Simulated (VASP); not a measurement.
A run of VASP 6.6.1:

Contents of INCAR:

```
ALGO = Normal ; EDIFF = 1E-7
EDIFFG = -0.01 ; ENCUT = 600
GGA = PS ; IBRION = 2
ISIF = 3 ; ISMEAR = 0
LASPH = True ; LCHARG = False
LREAL = False ; LWAVE = False
NELM = 60 ; NSW = 40
PREC = Accurate ; SIGMA = 0.02
```

The input KPOINTS:

```
k-points
0
Gamma
  8 8 8
```

File POSCAR:

```
CaC2
1.0
   -1.9342985994      1.9342985994      3.2021112425
    1.9342985994     -1.9342985994      3.2021112425
    1.9342985994      1.9342985994     -3.2021112425
Ca C
1 2
Direct
    0.0000000000      0.0000000000      0.0000000000
    0.4021072800      0.4021072800      0.0000000000
    0.5978927200      0.5978927200      0.0000000000
```

Potentials or basis: VASP PAW PBE potentials, release 64 (Ca_sv, C).

The run is started by

```bash
$ cat potpaw_PBE.64/Ca_sv/POTCAR potpaw_PBE.64/C/POTCAR > POTCAR
$ mpirun -np 1 vasp_std > vasp.out
```

Hardware: 1 thread of AMD EPYC 7R13 Processor (Zen 3) (shared host).

**Question.** How long does it take, and how much memory?

**Answer.** Run time: 5.4 min on 1 thread of AMD EPYC 7R13 Processor (Zen 3) (shared host), peak memory 0.21 GiB. Counts: scf iterations 73, k points 59, ion steps 9.
